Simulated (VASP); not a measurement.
Data:

```
CELL_PARAMETERS angstrom
      0.00000     2.10500     2.10500
      2.10500     0.00000     2.10500
      2.10500     2.10500     0.00000
ATOMIC_POSITIONS crystal
  Mg 0.00000 0.00000 0.00000
  O  0.50000 0.50000 0.50000
```

These are PBEsol GGA, VASP's PBE PAW potentials (set 64) (plane waves; VASP) values and carry that method's errors. Numerical set-up: 650 eV cut-off, 10×10×10 Γ-centred mesh, Gaussian smearing of 0.050 eV, potentials Mg O.

### Question
Give the elastic stiffness tensor with the ions relaxed (GPa, in the frame of the cell).

### Answer

|  | xx | yy | zz | yz | xz | xy |
|---|---|---|---|---|---|---|
| xx | 300 | 91.5 | 91.5 | 0.0 | 0.0 | 0.0 |
| yy | 91.5 | 300 | 91.5 | 0.0 | 0.0 | 0.0 |
| zz | 91.5 | 91.5 | 300 | 0.0 | 0.0 | 0.0 |
| yz | 0.0 | 0.0 | 0.0 | 146 | 0.0 | 0.0 |
| xz | 0.0 | 0.0 | 0.0 | 0.0 | 146 | 0.0 |
| xy | 0.0 | 0.0 | 0.0 | 0.0 | 0.0 | 146 |

### Question
Predict the Hill bulk modulus, Hill shear modulus, Young's modulus, Poisson's ratio.

### Answer

- Hill bulk modulus = 161 GPa
- Hill shear modulus = 128 GPa
- Young's modulus = 303 GPa
- Poisson's ratio = 0.186

Measured: C11 306 GPa (computed value off by -1.9 %), C12 95.0 GPa (computed value off by -3.7 %), C44 157 GPa (computed value off by -6.8 %), as given by M. Råsander et al., The Journal of Chemical Physics (2015), arXiv:1505.02379. The calculation is for a static lattice, while the measured C11, C12, C44 hold thermal and zero-point effects, which are part of the difference.

The compound is MgO in the rock salt structure. The cell was not relaxed at this level.
